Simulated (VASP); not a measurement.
**KF: band edges, masses and strain**

Aim: the gap of KF, the masses at its band edges and their response to strain. The start is a cell from a database of measured crystal structures.

Program: VASP 6.6.1. Level of theory: PBE; plane waves and PAW (K_sv, F), in the first sound run; inputs show where later runs differ. Results are calculated unless marked as measured.

## Step 1: Set-up

Symmetry: Fm-3m, No. 225, cubic system. The conventional cell has a = 5.344 Å, b = 5.344 Å, c = 5.344 Å, α = 90.00°, β = 90.00°, γ = 90.00°. Nearest to K lie 6 F at 2.67 Å. Nearest to F lie 6 K at 2.67 Å. Farther neighbours and most contacts between anions are not listed.

## Step 2: Relaxation of the atoms

The cell is kept as given; the atoms are relaxed first, so that no residual force shifts the band edges.

File INCAR:

```
SYSTEM = KF
PREC = Accurate
ENCUT = 520
EDIFF = 1E-06
NELM = 100
ISMEAR = 0
SIGMA = 0.02
LREAL = .FALSE.
ALGO = Normal
GGA = PE
NBANDS = 14
LORBIT = 11
LWAVE = .FALSE.
LCHARG = .FALSE.
KPAR = 4
IBRION = 2
NSW = 40
ISIF = 2
EDIFFG = -0.005
```

File POSCAR:

```
KF
1.0
    0.0000000000      2.6718500000      2.6718500000
    2.6718500000      0.0000000000      2.6718500000
    2.6718500000      2.6718500000      0.0000000000
K F
1 1
Direct
    0.0000000000      0.0000000000      0.0000000000
    0.5000000000      0.5000000000      0.5000000000
```

File KPOINTS:

```
Automatic mesh
0
Gamma
10 10 10
0 0 0
```

PAW data sets: K_sv and F (PBE family, release 64).

The run is started by

```bash
> mpirun -np 4 vasp_std
```

What it wrote:

```text
[banner, memory and clock lines left out]
running    4 mpi-ranks, on    1 nodes
 distrk:  each k-point on    1 cores,    4 groups
 distr:  one band on    1 cores,    1 groups

 POSCAR found type information on POSCAR K F
 POSCAR found :  2 types and       2 ions
 LDA part: xc-table for (Slater+PW92), standard interpolation
 POSCAR, INCAR and KPOINTS ok, starting setup
 FFT: planning ... GRIDC
 FFT: planning ... GRID_SOFT
 FFT: planning ... GRID
 WAVECAR not read
 entering main loop
       N       E                     dE             d eps       ncg     rms          rms(c)
DAV:   1     0.111994537685E+03    0.11199E+03   -0.83917E+03  1324   0.111E+03
DAV:   2    -0.474462291470E+01   -0.11674E+03   -0.10693E+03  1698   0.294E+02
DAV:   3    -0.942326945619E+01   -0.46786E+01   -0.46521E+01  1700   0.535E+01
DAV:   4    -0.955214164637E+01   -0.12887E+00   -0.12885E+00  1730   0.843E+00
DAV:   5    -0.955355724687E+01   -0.14156E-02   -0.14156E-02  1724   0.923E-01    0.633E+00
DAV:   6    -0.832015029722E+01    0.12334E+01   -0.37147E+00  1442   0.158E+01    0.396E+00
DAV:   7    -0.829139206308E+01    0.28758E-01   -0.76761E-02  1570   0.241E+00    0.227E+00
DAV:   8    -0.828789848718E+01    0.34936E-02   -0.53734E-02  1490   0.241E+00    0.204E-01
DAV:   9    -0.828944030968E+01   -0.15418E-02   -0.49078E-03  1628   0.583E-01    0.121E-01
DAV:  10    -0.828992269369E+01   -0.48238E-03   -0.59537E-04  1490   0.208E-01    0.613E-02
DAV:  11    -0.829007433871E+01   -0.15165E-03   -0.16515E-04  1424   0.103E-01    0.182E-02
DAV:  12    -0.829006902839E+01    0.53103E-05   -0.22486E-05  1622   0.416E-02    0.434E-03
DAV:  13    -0.829006946211E+01   -0.43373E-06   -0.39024E-06  1394   0.173E-02
   1 F= -.82900695E+01 E0= -.82900695E+01  d E =-.829007E+01
 curvature:   0.00 expect dE= 0.000E+00 dE for cont linesearch  0.000E+00
 trial: gam= 0.00000 g(F)=  0.506E-59 g(S)=  0.000E+00 ort = 0.000E+00 (trialstep = 0.100E+01)
 search vector abs. value=  0.100E-09
 reached required accuracy - stopping structural energy minimisation
```

The job ended after 8 s (4 MPI ranks of AMD EPYC 7R43, shared host; peak memory 0.55 GiB).

Lines that name or quote the potential files are left out of all logs, and their timing lines are given in words.

OUTCAR, selected parts (step 2):

```text
ion  position               nearest neighbor table
   1  0.000  0.000  0.000-   2 2.67   2 2.67   2 2.67   2 2.67   2 2.67   2 2.67
   2  0.500  0.500  0.500-   1 2.67   1 2.67   1 2.67   1 2.67   1 2.67   1 2.67

  LATTYP: Found a face centered cubic cell.
 ALAT       =     5.3437000000

 Subroutine GETGRP returns: Found 48 space group operations
 (whereof 48 operations were pure point group operations)

The static configuration has the point symmetry O_h .

 Found     47 irreducible k-points:

   k-points           NKPTS =     47   k-points in BZ     NKDIM =     47   number of bands    NBANDS=     14

   dimension x,y,z NGX =    28 NGY =   28 NGZ =   28
   dimension x,y,z NGXF=    56 NGYF=   56 NGZF=   56

   ENCUT  =  520.0 eV  38.22 Ry    6.18 a.u.   7.03  7.03  7.03*2*pi/ulx,y,z

   NELECT =      16.0000    total number of electrons

 k-points in reciprocal lattice and weights: Automatic mesh
   0.00000000  0.00000000  0.00000000       0.001
   0.10000000  0.00000000  0.00000000       0.008
   0.20000000  0.00000000  0.00000000       0.008
   0.30000000  0.00000000  0.00000000       0.008
   0.40000000  0.00000000  0.00000000       0.008
   0.50000000  0.00000000  0.00000000       0.004
   0.10000000  0.10000000  0.00000000       0.006
   0.20000000  0.10000000  0.00000000       0.024
   0.30000000  0.10000000  0.00000000       0.024
[...]
-0.30000000  0.40000000  0.20000000       0.024
  -0.30000000  0.50000000  0.20000000       0.012

 average (electrostatic) potential at core
       1 -36.0916       2 -77.9487

 E-fermi :  -2.6688

 k-point     1 :       0.0000    0.0000    0.0000
  band No.  band energies     occupation
    ...
      4     -12.1929      2.00000
      5     -12.1929      2.00000
      6      -2.8035      2.00000
      7      -2.8035      2.00000
      8      -2.8035      2.00000
      9       3.3613      0.00000
     10       7.8746      0.00000
     11       7.8746      0.00000
     12       7.8746      0.00000
     13       9.5464      0.00000
    ...

 k-point     2 :       0.1000    0.0000    0.0000
  band No.  band energies     occupation
    ...
      4     -12.1965      2.00000
      5     -12.1965      2.00000
      6      -2.8962      2.00000
      7      -2.8379      2.00000
      8      -2.8379      2.00000
      9       3.6430      0.00000
     10       7.7047      0.00000
     11       8.0107      0.00000
     12       8.0107      0.00000
     13       9.6384      0.00000
    ...

 k-point     3 :       0.2000    0.0000    0.0000
  band No.  band energies     occupation
    ...
      4     -12.2058      2.00000
      5     -12.2058      2.00000
      6      -3.1168      2.00000
      7      -2.9266      2.00000
      8      -2.9266      2.00000
      9       4.3944      0.00000
     10       7.3952      0.00000
     11       8.3758      0.00000
     12       8.3758      0.00000
     13       9.9187      0.00000
    ...

  Total        0.3332099      0.3332099      0.3332099      0.0000000      0.0000000      0.0000000
  in kB       13.9946580     13.9946580     13.9946580      0.0000000      0.0000000      0.0000000
  external PRESSURE =      13.9946580 kB  Pullay stress =       0.0000000 kB

  energy-cutoff  :      520.00
  volume of cell :       38.15
      direct lattice vectors                 reciprocal lattice vectors
     0.000000000  2.671850000  2.671850000    -0.187136254  0.187136254  0.187136254
     2.671850000  0.000000000  2.671850000     0.187136254 -0.187136254  0.187136254
     2.671850000  2.671850000  0.000000000     0.187136254  0.187136254 -0.187136254

 POSITION                                       TOTAL-FORCE (eV/Angst)
 -----------------------------------------------------------------------------------
      0.00000      0.00000      0.00000        -0.000000      0.000000      0.000000
      2.67185      2.67185      2.67185         0.000000     -0.000000     -0.000000
 -----------------------------------------------------------------------------------
    total drift:                                0.000000      0.000000      0.000000

  FREE ENERGIE OF THE ION-ELECTRON SYSTEM (eV)
  ---------------------------------------------------
  free  energy   TOTEN  =        -8.2900694621 eV

  energy  without entropy=       -8.2900694621  energy(sigma->0) =       -8.29006946

 reached required accuracy - stopping structural energy minimisation

 total charge
# of ion       s       p       d       tot
------------------------------------------
    1        1.958   5.593   0.033   7.584
    2        1.731   4.353   0.000   6.084
--------------------------------------------------
tot          3.689   9.946   0.033  13.668

[... 3 further parts left out ...]
```

CONTCAR:

```
KF
   1.00000000000000
     0.0000000000000000    2.6718500000000001    2.6718500000000001
     2.6718500000000001    0.0000000000000000    2.6718500000000001
     2.6718500000000001    2.6718500000000001    0.0000000000000000
  K               F
     1     1
Direct
     0.0000000000000000    0.0000000000000000    0.0000000000000000
     0.5000000000000000    0.5000000000000000    0.5000000000000000
```

The gap is read on the k-mesh alone, so it is an upper bound where the band edges lie off the mesh. The run keeps the 48 symmetry operations of its start, so it cannot find a distortion of lower symmetry.

The forces vanish from the start, and no atom moves.

Numbers from this step:

```
SCF cycles                     : 13
electrons                      : 16
bands                          : 14
irreducible k-points           : 47
symmetry operations            : 48
free energy (TOTEN)            : -8.290 eV
Fermi energy                   : -2.669 eV
pressure                       : 1.399 GPa
metallic                       : no
valence top at k               : 0, 0, 0
conduction bottom at k         : 0, 0, 0
least direct gap at k          : 0, 0, 0
gap on the k-mesh              : 6.165 eV
least direct gap on the k-mesh : 6.165 eV
```

## Step 3: Bands on a dense mesh

A dense even mesh and a path are solved together, since either alone can miss a band edge.

Changes to INCAR since step 2:

```diff
@@ -10,3 +10,3 @@
 GGA = PE
-NBANDS = 14
+NBANDS = 20
 LORBIT = 11
@@ -15,5 +15,2 @@
 KPAR = 4
-IBRION = 2
-NSW = 40
 ISIF = 2
-EDIFFG = -0.005
```

POSCAR is that of step 2.

File KPOINTS:

```
Automatic mesh
0
Gamma
12 12 12
0 0 0
```

File KPOINTS_OPT:

```
Line mode
24
Line-mode
Reciprocal
  0.00000000   0.00000000   0.00000000 GAMMA
  0.50000000   0.00000000   0.50000000 X

  0.50000000   0.00000000   0.50000000 X
  0.50000000   0.25000000   0.75000000 W

  0.50000000   0.25000000   0.75000000 W
  0.37500000   0.37500000   0.75000000 K

  0.37500000   0.37500000   0.75000000 K
  0.00000000   0.00000000   0.00000000 GAMMA

  0.00000000   0.00000000   0.00000000 GAMMA
  0.50000000   0.50000000   0.50000000 L

  0.50000000   0.50000000   0.50000000 L
  0.62500000   0.25000000   0.62500000 U

  0.62500000   0.25000000   0.62500000 U
  0.50000000   0.25000000   0.75000000 W

  0.50000000   0.25000000   0.75000000 W
  0.50000000   0.50000000   0.50000000 L

  0.50000000   0.50000000   0.50000000 L
  0.37500000   0.37500000   0.75000000 K

  0.62500000   0.25000000   0.62500000 U
  0.50000000   0.00000000   0.50000000 X
```

The run is started by

```bash
> mpirun -np 4 vasp_std
```

What it wrote:

```text
[... set-up lines as in an earlier step ...]
 entering main loop
       N       E                     dE             d eps       ncg     rms          rms(c)
DAV:   1     0.108966560927E+03    0.10897E+03   -0.79303E+03  2880   0.781E+02
DAV:   2    -0.563579299801E+01   -0.11460E+03   -0.10530E+03  3416   0.231E+02
DAV:   3    -0.945350594221E+01   -0.38177E+01   -0.37945E+01  3904   0.368E+01
DAV:   4    -0.955216119602E+01   -0.98655E-01   -0.98621E-01  3872   0.527E+00
DAV:   5    -0.955357934220E+01   -0.14181E-02   -0.14181E-02  3888   0.508E-01    0.633E+00
DAV:   6    -0.831962291547E+01    0.12340E+01   -0.22715E+00  3084   0.111E+01    0.433E+00
DAV:   7    -0.829201307736E+01    0.27610E-01   -0.71728E-02  3296   0.181E+00    0.215E+00
DAV:   8    -0.828672717945E+01    0.52859E-02   -0.41351E-02  3168   0.157E+00    0.260E-01
DAV:   9    -0.828920077189E+01   -0.24736E-02   -0.30932E-03  3608   0.403E-01    0.125E-01
DAV:  10    -0.829001194168E+01   -0.81117E-03   -0.68490E-04  3136   0.174E-01    0.666E-02
DAV:  11    -0.829007695973E+01   -0.65018E-04   -0.59971E-05  3268   0.657E-02    0.257E-02
DAV:  12    -0.829007954257E+01   -0.25828E-05   -0.61953E-06  3264   0.251E-02    0.341E-03
DAV:  13    -0.829008006646E+01   -0.52389E-06   -0.15617E-06  3248   0.956E-03
   1 F= -.82900801E+01 E0= -.82900801E+01  d E =-.482097E-43
 Start KPOINTS_OPT (optional k-point list driver)
k-point batch [1-72\240]
       N       E                     dE             ncg
DAV:   1    -0.532029811747E+04   -0.42863E+05     2880
DAV:   2    -0.136260608588E+05   -0.83058E+04     3532
DAV:   3    -0.139026785386E+05   -0.27662E+03     3896
DAV:   4    -0.139106647679E+05   -0.79862E+01     3968
DAV:   5    -0.139107203968E+05   -0.55629E-01     3816
DAV:   6    -0.139107216121E+05   -0.12153E-02     4000
DAV:   7    -0.139107216392E+05   -0.27086E-04     3196
DAV:   8    -0.139107216403E+05   -0.11144E-05     2396
DAV:   9    -0.139107216404E+05   -0.49347E-07     2292
[...]
k-point batch [217-240\240]
       N       E                     dE             ncg
DAV:   1     0.252827294684E+05   -0.16767E+05      960
DAV:   2     0.225190995527E+05   -0.27636E+04     1128
DAV:   3     0.224241341101E+05   -0.94965E+02     1332
DAV:   4     0.224218464879E+05   -0.22876E+01     1232
DAV:   5     0.224218154722E+05   -0.31016E-01     1256
DAV:   6     0.224218141580E+05   -0.13142E-02     1224
DAV:   7     0.224218140911E+05   -0.66937E-04     1136
DAV:   8     0.224218140888E+05   -0.22921E-05      792
DAV:   9     0.224218140887E+05   -0.48651E-07      764
```

Wall time 40 s (4 MPI ranks); peak memory 0.76 GiB; 2.6 min of CPU time.

From OUTCAR (step 3):

```text
The static configuration has the point symmetry O_h .

 Found     72 irreducible k-points:

   k-points           NKPTS =     72   k-points in BZ     NKDIM =     72   number of bands    NBANDS=     20

   NELECT =      16.0000    total number of electrons

 E-fermi :  -2.6155

 k-point     1 :       0.0000    0.0000    0.0000
  band No.  band energies     occupation
    ...
      4     -12.1925      2.00000
      5     -12.1925      2.00000
      6      -2.8041      2.00000
      7      -2.8041      2.00000
      8      -2.8041      2.00000
      9       3.3611      0.00000
     10       7.8747      0.00000
     11       7.8747      0.00000
     12       7.8747      0.00000
     13       9.5466      0.00000
    ...

 k-point     2 :       0.0833    0.0000    0.0000
  band No.  band energies     occupation
    ...
      4     -12.1950      2.00000
      5     -12.1950      2.00000
      6      -2.8697      2.00000
      7      -2.8283      2.00000
      8      -2.8283      2.00000
      9       3.5585      0.00000
     10       7.7520      0.00000
     11       7.9700      0.00000
     12       7.9700      0.00000
     13       9.6104      0.00000
    ...

  Total        0.3344235      0.3344235      0.3344235     -0.0000000      0.0000000      0.0000000
  in kB       14.0456272     14.0456272     14.0456272     -0.0000000      0.0000000      0.0000000
  external PRESSURE =      14.0456272 kB  Pullay stress =       0.0000000 kB

 POSITION                                       TOTAL-FORCE (eV/Angst)
 -----------------------------------------------------------------------------------
      0.00000      0.00000      0.00000         0.000000      0.000000      0.000000
      2.67185      2.67185      2.67185        -0.000000     -0.000000     -0.000000
 -----------------------------------------------------------------------------------
    total drift:                                0.000000      0.000000      0.000000

  FREE ENERGIE OF THE ION-ELECTRON SYSTEM (eV)
  ---------------------------------------------------
  free  energy   TOTEN  =        -8.2900800665 eV

  energy  without entropy=       -8.2900800665  energy(sigma->0) =       -8.29008007

[... 7 parts as in an earlier step ...]

[... 6 further parts left out ...]
```

This step gave:

| Quantity | Value |
| --- | --- |
| bands | 20 |
| irreducible k-points | 72 |
| Fermi energy | -2.615 eV |
| pressure | 1.405 GPa |
| least gap on mesh and path | 6.165 eV |
| least direct gap on mesh and path | 6.165 eV |

The electronic bands at the labelled points (eV, zero at the valence-band top; v1 is the highest filled band, c1 the lowest empty one):

```tsv
point	v3	v2	v1	c1	c2	c3	c4
Γ	0.00	0.00	0.00	6.17	10.68	10.68	10.68
0.48 of the way	-0.48	-0.05	-0.05	7.85	9.25	12.03	12.03
X	-0.21	-0.06	-0.06	8.20	10.30	11.81	13.61
0.48 of the way	-0.22	-0.21	-0.09	8.60	10.68	11.10	13.59
W	-0.40	-0.17	-0.17	9.73	9.73	11.20	13.41
0.52 of the way	-0.37	-0.19	-0.17	9.15	10.41	11.12	13.51
K	-0.34	-0.20	-0.20	8.95	10.73	11.07	13.60
0.48 of the way	-0.56	-0.29	-0.09	8.35	9.82	11.72	11.75
Γ	0.00	0.00	0.00	6.17	10.68	10.68	10.68
0.52 of the way	-0.46	-0.19	-0.19	7.79	10.07	11.46	11.46
L	-0.79	-0.35	-0.35	9.07	10.61	12.07	12.07
0.48 of the way	-0.62	-0.30	-0.28	9.29	10.24	11.81	12.49
U	-0.34	-0.20	-0.20	8.95	10.73	11.07	13.60
0.52 of the way	-0.38	-0.19	-0.17	9.19	10.36	11.13	13.50
W	-0.40	-0.17	-0.17	9.73	9.73	11.20	13.41
0.52 of the way	-0.58	-0.28	-0.26	9.38	10.12	11.71	12.66
L	-0.79	-0.35	-0.35	9.07	10.61	12.07	12.07
0.52 of the way	-0.60	-0.30	-0.27	9.31	10.21	11.76	12.56
K	-0.34	-0.20	-0.20	8.95	10.73	11.07	13.60
jump to U	-0.34	-0.20	-0.20	8.95	10.73	11.07	13.60
0.52 of the way	-0.21	-0.13	-0.10	8.40	10.51	11.44	13.62
X	-0.21	-0.06	-0.06	8.20	10.30	11.81	13.61
```

Of the projections kept (K, F), the largest for each band there; the rest of the weight can lie on other orbitals:

```tsv
point	v3	v2	v1	c1	c2	c3	c4
Γ	F 0.99	F 0.99	F 0.99	K 0.70	K 1.00	K 1.00	K 1.00
X	F 0.93	F 0.97	F 0.97	K 1.00	K 0.88	K 0.53	K 1.00
W	F 0.98	F 0.94	F 0.94	K 0.85	K 0.85	K 0.91	K 0.84
K	F 0.96	F 0.93	F 0.97	K 0.89	K 0.76	K 0.88	K 0.93
Γ	F 0.99	F 0.99	F 0.99	K 0.70	K 1.00	K 1.00	K 1.00
L	F 0.97	F 0.98	F 0.98	K 0.62	K 0.85	K 0.90	K 0.90
```

The electronic bands as a text plot (rows in eV, shown from -0.8 to 12.2 only):

```
   11.9 |       +++         +++        ++++++        +++++++    +
   11.4 |  ++      + +++ +++  ++     ++      ++ +++++       ++ +
   10.8 |++        ++   ++     ++++++    ++    +        +    ++
   10.3 | +     +++  + +  +    ++   +++++  ++++ ++   +++ ++++  ++
    9.7 |  ++         +    ++++                   +++
    9.2 |    + +     + ++++++           ++++++++++   +++++++++
    8.7 |     ++   ++                  +                      ++
    8.1 |    +  +++          +                                  +
    7.6 |   +                 +       +
    7.0 |  +                   +     +
    6.5 | +                     ++ ++
    6.0 |+                        +
    5.4 |
    4.9 |
    4.3 |
    3.8 |
    3.3 |
    2.7 |
    2.2 |
    1.6 |
    1.1 |
    0.6 |
    0.0 |******************************      ********       *****
   -0.5 |  ******   ************     **************************
         Γ       X    W  K        Γ      L     U  W     L   K|U X
```

At this level the gap is 6.17 eV.

The path shows a direct gap of 6.17 eV (valence top at Γ, conduction bottom at Γ).

(Part 1 of 8 ends here.)

[Lines on the potential files, build, host, timing and source positions are cut from VASP's logs without a mark.]

[Logs are printed without paths, hosts, clocks, repeated set-up lines and the standing remarks that a program may print on its own settings, such as how far it seeks lower states.]

[Hosts, paths, dates, database ids (printed as entryN), source tags and the programs' standing remarks are cut or masked in the printed files.]

[In band tables of VASP the shares of atoms and orbitals are scaled to a sum of 1 inside the atoms' spheres.]
